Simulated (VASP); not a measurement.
# GaFe3 (Fm-3m) in VASP: further runs

The runs below take GaFe3 through single point, with PBEsol.

All numbers are computed with VASP 6.6.1; they aren't measurements. Logs are shortened: lines on timing, memory, paths and dates and some standing lists are left out, and cuts for length are marked.

### Step 1. The cell of the first run

It takes space group Fm-3m (No. 225, cubic). Conventional cell: a = 5.369 Å, b = 5.369 Å, c = 5.369 Å, α = 90.00°, β = 90.00°, γ = 90.00°. Ga (site symmetry m-3m) has 14 Fe at 2.32 to 2.68 Å within 3.1 Å. Within 3.1 Å of Fe (site symmetry m-3m) lie 8 Fe at 2.32 Å and 6 Ga at 2.68 Å. Within 3.1 Å of Fe (site symmetry -43m) lie 10 Fe at 2.32 to 2.68 Å and 4 Ga at 2.32 Å.

### Step 2. Single point, PBEsol, collinear spin, ferromagnetic start (9.67 Å³/atom)

File INCAR:

```
SYSTEM = GaFe3
PREC     = Accurate       ! precision mode
ENCUT    = 520            ! plane-wave cutoff, eV
EDIFF    = 1E-6           ! SCF threshold, eV
ISMEAR   = -1             ! smearing method
SIGMA    = 0.03           ! smearing width, eV
LREAL    = .FALSE.        ! projectors in reciprocal space
LASPH    = .TRUE.         ! aspherical terms in the spheres
NELM     = 150            ! most SCF steps
ALGO     = Normal         ! electronic algorithm
ISIF     = 2              ! what is computed and relaxed
LWAVE    = .FALSE.        ! write WAVECAR
LCHARG   = .TRUE.         ! write CHGCAR
ISPIN    = 2              ! spin polarisation
MAGMOM   = 0 3 3 3        ! initial moments
LORBIT   = 11             ! projections on sites
LMAXMIX  = 4              ! l up to which the mixer works
GGA      = PS             ! functional
LELF     = .TRUE.         ! ELF
LVHAR    = .TRUE.       
NBANDS   = 30             ! bands
```

File KPOINTS:

```
Automatic mesh
0
G
  8 8 8
  0 0 0
```

File POSCAR:

```
GaFe3
1.0
    0.0000000000      2.6843180844      2.6843180844
    2.6843180844      0.0000000000      2.6843180844
    2.6843180844      2.6843180844      0.0000000000
Ga Fe
1 3
Direct
    0.0000000000      0.0000000000      0.0000000000
    0.5000000000      0.5000000000      0.5000000000
    0.7500000000      0.7500000000      0.7500000000
    0.2500000000      0.2500000000      0.2500000000
```

Potentials or basis: VASP PAW PBE potentials, release 64 (Ga_d, Fe).

Started as:

```bash
$ cat potpaw_PBE.64/Ga_d/POTCAR potpaw_PBE.64/Fe/POTCAR > POTCAR
$ mpirun -np 1 vasp_std > vasp.out
```

OUTCAR:

```text
SYSTEM = GaFe3
   PREC = Accurate
   ENCUT = 520
   EDIFF = 1E-6
   ISMEAR = -1
   LREAL = .FALSE.
   LASPH = .TRUE.
   NELM = 150
   ISIF = 2
   ISPIN = 2
   LORBIT = 11
   GGA = PS

 ion  position               nearest neighbor table
   1  0.000  0.000  0.000-   3 2.32   3 2.32   3 2.32   4 2.32   4 2.32   4 2.32   4 2.32   3 2.32
                             2 2.68   2 2.68   2 2.68   2 2.68   2 2.68   2 2.68
   2  0.500  0.500  0.500-   4 2.32   4 2.32   4 2.32   3 2.32   3 2.32   3 2.32   4 2.32   3 2.32
                             1 2.68   1 2.68   1 2.68   1 2.68   1 2.68   1 2.68
   3  0.750  0.750  0.750-   2 2.32   2 2.32   2 2.32   1 2.32   1 2.32   1 2.32   2 2.32   1 2.32
                             4 2.68   4 2.68   4 2.68   4 2.68   4 2.68   4 2.68
   4  0.250  0.250  0.250-   1 2.32   1 2.32   1 2.32   2 2.32   2 2.32   2 2.32   2 2.32   1 2.32
                             3 2.68   3 2.68   3 2.68   3 2.68   3 2.68   3 2.68

  LATTYP: Found a face centered cubic cell.
 ALAT       =     5.3686361688

  Lattice vectors:

 A1 = (   0.0000000000,   2.6843180844,   2.6843180844)
 A2 = (   2.6843180844,   0.0000000000,   2.6843180844)
 A3 = (   2.6843180844,   2.6843180844,   0.0000000000)

Analysis of symmetry for initial positions (statically):
=====================================================================
 Subroutine PRICEL returns:
 Original cell was already a primitive cell.

 Routine SETGRP: Setting up the symmetry group for a
 face centered cubic supercell.

 Subroutine GETGRP returns: Found 48 space group operations
 (whereof 48 operations were pure point group operations)
 out of a pool of 48 trial point group operations.

The static configuration has the point symmetry O_h .

Analysis of symmetry for dynamics (positions and initial velocities):
=====================================================================
 Subroutine PRICEL returns:
 Original cell was already a primitive cell.

 Routine SETGRP: Setting up the symmetry group for a
 face centered cubic supercell.

 Subroutine GETGRP returns: Found 48 space group operations
 (whereof 48 operations were pure point group operations)
 out of a pool of 48 trial point group operations.

The dynamic configuration has the point symmetry O_h .

Analysis of structural, dynamic, and magnetic symmetry:
=====================================================================
 Subroutine PRICEL returns:
 Original cell was already a primitive cell.

 Routine SETGRP: Setting up the symmetry group for a
 face centered cubic supercell.

 Subroutine GETGRP returns: Found 48 space group operations
 (whereof 48 operations were pure point group operations)
 out of a pool of 48 trial point group operations.

The overall configuration has the point symmetry O_h .

 Subroutine INISYM returns: Found 48 space group operations
[... 126 lines left out ...]
   GGA     = PS    functional components
   LHFCALC =     F    Hartree Fock is set to
   AEXX    =    0.0000 exact exchange contribution
   IVDW    =     0    specifies the selected vdW correction
   LEPSILON=     F    determine dielectric tensor
   LRPA    =     F    only Hartree local field effects (RPA)
 spin polarized calculation
  energy-cutoff  :      520.00
  volume of cell :       38.68
 maximum number of plane-waves:      1056
   NGX = 15   NGY = 15   NGZ = 15

 number of electron      37.0000012 magnetization       4.1818295

 Free energy of the ion-electron system (eV)
  ---------------------------------------------------
  ext. energy  EPLUGINS =         0.00000000
  ---------------------------------------------------
  free energy    TOTEN  =       -29.77222203 eV

  energy without entropy =      -29.75346909  energy(sigma->0) =      -29.76284556

 E-fermi :   8.7875     XC(G=0): -14.4129

 val. band max:        8.7874722470   @ k =   0.2500   0.2500   0.0000
 cond. band min:       8.7905060320   @ k =   0.5000   0.3750   0.1250
 fundamental gap:      0.0030337851
 Fermi energy:         8.7875018201

 spin component 1

 k-point     1 :       0.0000    0.0000    0.0000
  band No.  band energies     occupation
      1      -5.7997      1.00000
      2      -5.7997      1.00000
      3      -5.7997      1.00000
      4      -5.7679      1.00000
      5      -5.7679      1.00000
      6      -2.9426      1.00000
[... 781 lines left out ...]
     29      21.6430      0.00000
     30      22.2061      0.00000

 [... further k-points ...]

 spin component 2

 k-point     1 :       0.0000    0.0000    0.0000
  band No.  band energies     occupation
      1      -5.7982      1.00000
      2      -5.7982      1.00000
      3      -5.7982      1.00000
      4      -5.7706      1.00000
      5      -5.7706      1.00000
      6      -2.8389      1.00000
[... 781 lines left out ...]
     29      22.1072      0.00000
     30      22.7292      0.00000

 [... further k-points ...]
[... 5 lines left out ...]
  --------------------------------------------------------------------------------------
  -------------------------------------------------------------------------------------
  Total       10.5551670     10.5551670     10.5551670     -0.0000000      0.0000000     -0.0000000
  in kB      437.1633682    437.1633682    437.1633682     -0.0000000      0.0000000     -0.0000000
  external PRESSURE =     437.1633682 kB  Pullay stress =       0.0000000 kB

 VOLUME and BASIS-vectors are now :
 -----------------------------------------------------------------------------
  energy-cutoff  :      520.00
  volume of cell :       38.68
      direct lattice vectors                 reciprocal lattice vectors
     0.000000000  2.684318084  2.684318084    -0.186267046  0.186267046  0.186267046
     2.684318084  0.000000000  2.684318084     0.186267046 -0.186267046  0.186267046
     2.684318084  2.684318084  0.000000000     0.186267046  0.186267046 -0.186267046

 POSITION                                       TOTAL-FORCE (eV/Angst)
 -----------------------------------------------------------------------------------
      0.00000      0.00000      0.00000         0.000000      0.000000      0.000000
      2.68432      2.68432      2.68432         0.000000      0.000000      0.000000
      4.02648      4.02648      4.02648        -0.000000     -0.000000     -0.000000
      1.34216      1.34216      1.34216         0.000000      0.000000      0.000000
 -----------------------------------------------------------------------------------
    total drift:                                0.000000      0.000000      0.000000

  FREE ENERGIE OF THE ION-ELECTRON SYSTEM (eV)
  ---------------------------------------------------
  free  energy   TOTEN  =       -29.7722220295 eV

  energy  without entropy=      -29.7534690930  energy(sigma->0) =      -29.76284556

 total charge

# of ion       s       p       d       tot
------------------------------------------
    1        0.932   1.177  10.140  12.250
    2        0.568   0.718   6.378   7.664
    3        0.512   0.700   6.581   7.793
    4        0.512   0.700   6.581   7.793
--------------------------------------------------
tot          2.525   3.296  29.679  35.499

 magnetization (x)

# of ion       s       p       d       tot
------------------------------------------
    1        0.005  -0.048  -0.003  -0.046
    2       -0.004  -0.026   2.084   2.054
    3       -0.010  -0.026   1.052   1.016
    4       -0.010  -0.026   1.052   1.016
--------------------------------------------------
tot         -0.018  -0.126   4.184   4.039
```

stdout:

```text
POSCAR found type information on POSCAR GaFe
 POSCAR found :  2 types and       4 ions
 scaLAPACK will be used
 -----------------------------------------------------------------------------
|                                                                             |
|                                                                             |
|     You enforced a specific xc type in the INCAR file but a different       |
|     I HOPE YOU KNOW WHAT YOU ARE DOING!                                     |
|                                                                             |
 -----------------------------------------------------------------------------

 LDA part: xc-table for (Slater+PW92), standard interpolation
 POSCAR, INCAR and KPOINTS ok, starting setup
 FFT: planning ... GRIDC
 FFT: planning ... GRID_SOFT
 FFT: planning ... GRID
 WAVECAR not read
 entering main loop
```

Run time: 7.2 min. Hardware: 1 thread of Intel Xeon Platinum 8488C (Sapphire Rapids), shared host; peak memory 0.2 GiB.

What came out:

```yaml
Free_energy: -29.7722 eV
Pressure: 43.7 GPa
Net_moment: 4.18 μB per cell
Site_moments: Ga -0.05; Fe +2.05, +1.02 (each value once) μB
Valence_electrons_inside_the_program's_atomic_spheres: Ga 12.25; Fe 7.66, 7.79 (each value once)
```

Levels at points of the mesh, in eV from the Fermi level:
Spin up:
```csv
k point,band 18,band 19,band 20,band 21,band 22,band 23,band 24,band 25
"(0.00, 0.00, 0.00)",-0.24,-0.24,0.03,0.03,6.82,6.82,6.82,6.90
"(0.50, 0.00, 0.00)",-0.97,-0.97,-0.40,-0.40,0.12,5.80,5.80,6.43
"(0.50, 0.50, 0.00)",-1.15,-0.78,-0.60,-0.03,0.09,0.09,0.80,6.16
```
Spin down:
```
           k point  band 13  band 14  band 15  band 16  band 17  band 18  band 19  band 20  band 21  band 22
(0.00, 0.00, 0.00)    -2.08    -2.08     0.79     0.79     0.79     1.29     1.29     1.39     1.39     7.13
(0.50, 0.00, 0.00)    -1.64    -1.64    -0.59    -0.59    -0.48     0.99     0.99     1.16     1.16     1.44
(0.50, 0.50, 0.00)    -1.91    -1.91    -0.57    -0.57    -0.32     0.38     0.74     1.23     1.32     1.42
```

Caveat: the cell stands under pressure; the PAW data sets were made with another functional, which shifts forces and pressure a little.

### Step 3. Single point, PBEsol, collinear spin, ferromagnetic start (10.40 Å³/atom)

This run uses another cell than the first one, of 10.40 Å³/atom.

File INCAR:

```
  PREC = Accurate
  ENCUT = 520
  EDIFF = 1E-7
  ISMEAR = -1
  SIGMA = 0.03
  LREAL = F
  LASPH = T
  NELM = 150
  ALGO = Normal
  ISIF = 2
  LWAVE = F
  LCHARG = F
  ISPIN = 2
  MAGMOM = 0 3 3 3
  LORBIT = 11
  LMAXMIX = 4
  GGA = PS
  NBANDS = 30
```

File KPOINTS:

```
regular mesh
0
Gamma
  8 8 8
```

File POSCAR:

```
GaFe3
1.0
    0.0000000000      2.7498149282      2.7498149282
    2.7498149282      0.0000000000      2.7498149282
    2.7498149282      2.7498149282      0.0000000000
Ga Fe
1 3
Direct
    0.0000000000      0.0000000000      0.0000000000
    0.5000000000      0.5000000000      0.5000000000
    0.7500000000      0.7500000000      0.7500000000
    0.2500000000      0.2500000000      0.2500000000
```

Potentials or basis: VASP PAW PBE potentials, release 64 (Ga_d, Fe).

Started as:

```bash
$ cat potpaw_PBE.64/Ga_d/POTCAR potpaw_PBE.64/Fe/POTCAR > POTCAR
$ mpirun -np 1 vasp_std > vasp.out
```

It took 74 s on 1 thread of Intel Xeon Platinum 8488C (Sapphire Rapids), shared host; peak memory 0.22 GiB.

It converged, with:

* Free energy: -30.3649 eV
* Pressure: 22.0 GPa
* Net moment: 5.37 μB per cell
* Site moments: Ga -0.08; Fe +2.22, +1.59 (each value once) μB
* Valence electrons inside the program's atomic spheres: Ga 12.09; Fe 7.49, 7.58 (each value once)

Levels at points of the mesh, in eV from the Fermi level:
Spin up:
```
           k point  band 17  band 18  band 19  band 20  band 21  band 22  band 23  band 24  band 25  band 26
(0.00, 0.00, 0.00)    -0.53    -0.53    -0.53    -0.27    -0.27     6.13     6.28     6.28     6.28     7.19
(0.50, 0.00, 0.00)    -1.43    -1.01    -1.01    -0.54    -0.54    -0.06     5.29     5.29     5.92     5.92
(0.50, 0.50, 0.00)    -1.19    -1.19    -0.88    -0.85    -0.32    -0.13    -0.13     0.45     5.38     6.40
```
Spin down:
```
           k point  band 12  band 13  band 14  band 15  band 16  band 17  band 18  band 19  band 20  band 21
(0.00, 0.00, 0.00)    -1.61    -1.61    -1.61     1.03     1.03     1.03     1.53     1.53     1.56     1.56
(0.50, 0.00, 0.00)    -2.01    -1.29    -1.29    -0.25    -0.25    -0.21     1.23     1.23     1.42     1.42
(0.50, 0.50, 0.00)    -1.72    -1.72    -1.59    -0.29    -0.29     0.07     0.69     1.01     1.45     1.50
```

Caveat: the cell stands under pressure; the PAW data sets were made with another functional, which shifts forces and pressure a little.

### Step 4. Single point, PBEsol, collinear spin, ferromagnetic start (11.12 Å³/atom)

This run uses another cell than the first one, of 11.12 Å³/atom.

File INCAR:

```
  PREC = Accurate
  ENCUT = 520
  EDIFF = 1E-6
  ISMEAR = -1
  SIGMA = 0.03
  LREAL = False
  LASPH = True
  NELM = 150
  ALGO = Normal
  ISIF = 2
  LWAVE = False
  LCHARG = False
  ISPIN = 2
  MAGMOM = 0 3 3 3
  LORBIT = 11
  LMAXMIX = 4
  GGA = PS
  NBANDS = 30
```

KPOINTS is that of step 3.

File POSCAR:

```
GaFe3
1.0
    0.0000000000      2.8123320144      2.8123320144
    2.8123320144      0.0000000000      2.8123320144
    2.8123320144      2.8123320144      0.0000000000
Ga Fe
1 3
Direct
    0.0000000000      0.0000000000      0.0000000000
    0.5000000000      0.5000000000      0.5000000000
    0.7500000000      0.7500000000      0.7500000000
    0.2500000000      0.2500000000      0.2500000000
```

Started as:

```bash
$ cat potpaw_PBE.64/Ga_d/POTCAR potpaw_PBE.64/Fe/POTCAR > POTCAR
$ mpirun -np 1 vasp_std > vasp.out
```

Run time: 84 s. Hardware: 1 thread of Intel Xeon Platinum 8488C (Sapphire Rapids), shared host; peak memory 0.22 GiB.

The run converged. Its results:

```yaml
Free_energy: -30.6027 eV
Pressure: 5.2 GPa
Net_moment: 5.86 μB per cell
Site_moments: Ga -0.09; Fe +2.34, +1.79 (each value once) μB
Valence_electrons_inside_the_program's_atomic_spheres: Ga 11.96; Fe 7.34, 7.41 (each value once)
```

Levels at points of the mesh, in eV from the Fermi level:
Spin up:
```tsv
k point	band 17	band 18	band 19	band 20	band 21	band 22	band 23	band 24	band 25	band 26
(0.00, 0.00, 0.00)	-0.67	-0.67	-0.67	-0.44	-0.44	5.44	5.85	5.85	5.85	6.77
(0.50, 0.00, 0.00)	-1.49	-1.06	-1.06	-0.63	-0.63	-0.19	4.88	4.88	5.43	5.52
(0.50, 0.50, 0.00)	-1.17	-1.17	-0.99	-0.91	-0.48	-0.28	-0.28	0.22	4.77	5.82
```
Spin down:
| k point | band 12 | band 13 | band 14 | band 15 | band 16 | band 17 | band 18 | band 19 | band 20 | band 21 |
| --- | --- | --- | --- | --- | --- | --- | --- | --- | --- | --- |
| (0.00, 0.00, 0.00) | -1.32 | -1.32 | -1.32 | 1.09 | 1.09 | 1.09 | 1.56 | 1.56 | 1.61 | 1.61 |
| (0.50, 0.00, 0.00) | -1.67 | -1.08 | -1.08 | -0.10 | -0.09 | -0.09 | 1.29 | 1.29 | 1.51 | 1.51 |
| (0.50, 0.50, 0.00) | -1.42 | -1.42 | -1.30 | -0.14 | -0.14 | 0.30 | 0.79 | 1.09 | 1.51 | 1.53 |

Caveat: the cell stands under pressure; the PAW data sets were made with another functional, which shifts forces and pressure a little.

### Step 5. Single point, PBEsol, collinear spin, ferromagnetic start (11.61 Å³/atom)

This run uses another cell than the first one, of 11.61 Å³/atom.

INCAR is that of step 4.

KPOINTS is that of step 4.

File POSCAR:

```
GaFe3
1.0
    0.0000000000      2.8525136147      2.8525136147
    2.8525136147      0.0000000000      2.8525136147
    2.8525136147      2.8525136147      0.0000000000
Ga Fe
1 3
Direct
    0.0000000000      0.0000000000      0.0000000000
    0.5000000000      0.5000000000      0.5000000000
    0.7500000000      0.7500000000      0.7500000000
    0.2500000000      0.2500000000      0.2500000000
```

Started as:

```bash
$ cat potpaw_PBE.64/Ga_d/POTCAR potpaw_PBE.64/Fe/POTCAR > POTCAR
$ mpirun -np 1 vasp_std > vasp.out
```

Run time: 77 s. Hardware: 1 thread of Intel Xeon Platinum 8488C (Sapphire Rapids), shared host; peak memory 0.22 GiB.

The run converged. Its results:

| Property | Result |
| --- | --- |
| Free energy | -30.6101 eV |
| Pressure | -3.6 GPa |
| Net moment | 6.01 μB per cell |
| Site moments | Ga -0.10; Fe +2.39, +1.86 (each value once) μB |
| Valence electrons inside the program's atomic spheres | Ga 11.89; Fe 7.26, 7.32 (each value once) |

Levels at points of the mesh, in eV from the Fermi level:
Spin up:
| k point | band 19 | band 20 | band 21 | band 22 | band 23 | band 24 |
| --- | --- | --- | --- | --- | --- | --- |
| (0.00, 0.00, 0.00) | -0.76 | -0.55 | -0.55 | 5.00 | 5.58 | 5.58 |
| (0.50, 0.00, 0.00) | -1.13 | -0.72 | -0.72 | -0.29 | 4.61 | 4.61 |
| (0.50, 0.50, 0.00) | -1.06 | -0.98 | -0.58 | -0.38 | -0.38 | 0.08 |
Spin down:
| k point | band 12 | band 13 | band 14 | band 15 | band 16 | band 17 | band 18 | band 19 | band 20 | band 21 |
| --- | --- | --- | --- | --- | --- | --- | --- | --- | --- | --- |
| (0.00, 0.00, 0.00) | -1.22 | -1.22 | -1.22 | 1.06 | 1.06 | 1.06 | 1.51 | 1.51 | 1.59 | 1.59 |
| (0.50, 0.00, 0.00) | -1.54 | -1.01 | -1.01 | -0.09 | -0.05 | -0.05 | 1.26 | 1.26 | 1.49 | 1.50 |
| (0.50, 0.50, 0.00) | -1.30 | -1.30 | -1.18 | -0.11 | -0.11 | 0.37 | 0.79 | 1.08 | 1.46 | 1.51 |

Caveat: the cell stands under tension; the PAW data sets were made with another functional, which shifts forces and pressure a little.

### Step 6. Summary

```csv
cell,gap on the mesh (eV),pressure (GPa),moment (μB)
"a = 3.796 Å, angles 60.0°, 4 atoms",none,43.7,4.18
"a = 3.889 Å, angles 60.0°, 4 atoms",none,22.0,5.37
"a = 3.977 Å, angles 60.0°, 4 atoms",none,5.2,5.86
"a = 4.034 Å, angles 60.0°, 4 atoms",none,-3.6,6.01
```

Alike in all rows: task single point; level PBEsol; potentials or basis VASP PAW PBE potentials, release 64 (Ga_d, Fe); spin collinear, ferromagnetic start; k mesh 8 × 8 × 8; cutoff (eV) 520; smearing fermi-dirac 0.03 eV.

Caveats: the PAW data sets were made with another functional, which shifts forces and pressure a little; the cell stands under pressure (at least some runs); the cell stands under tension (at least some runs).

Absolute energies hang on the potentials; compare differences alone.

The gap in the log of VASP goes by the Fermi energy; the results here count the filled bands.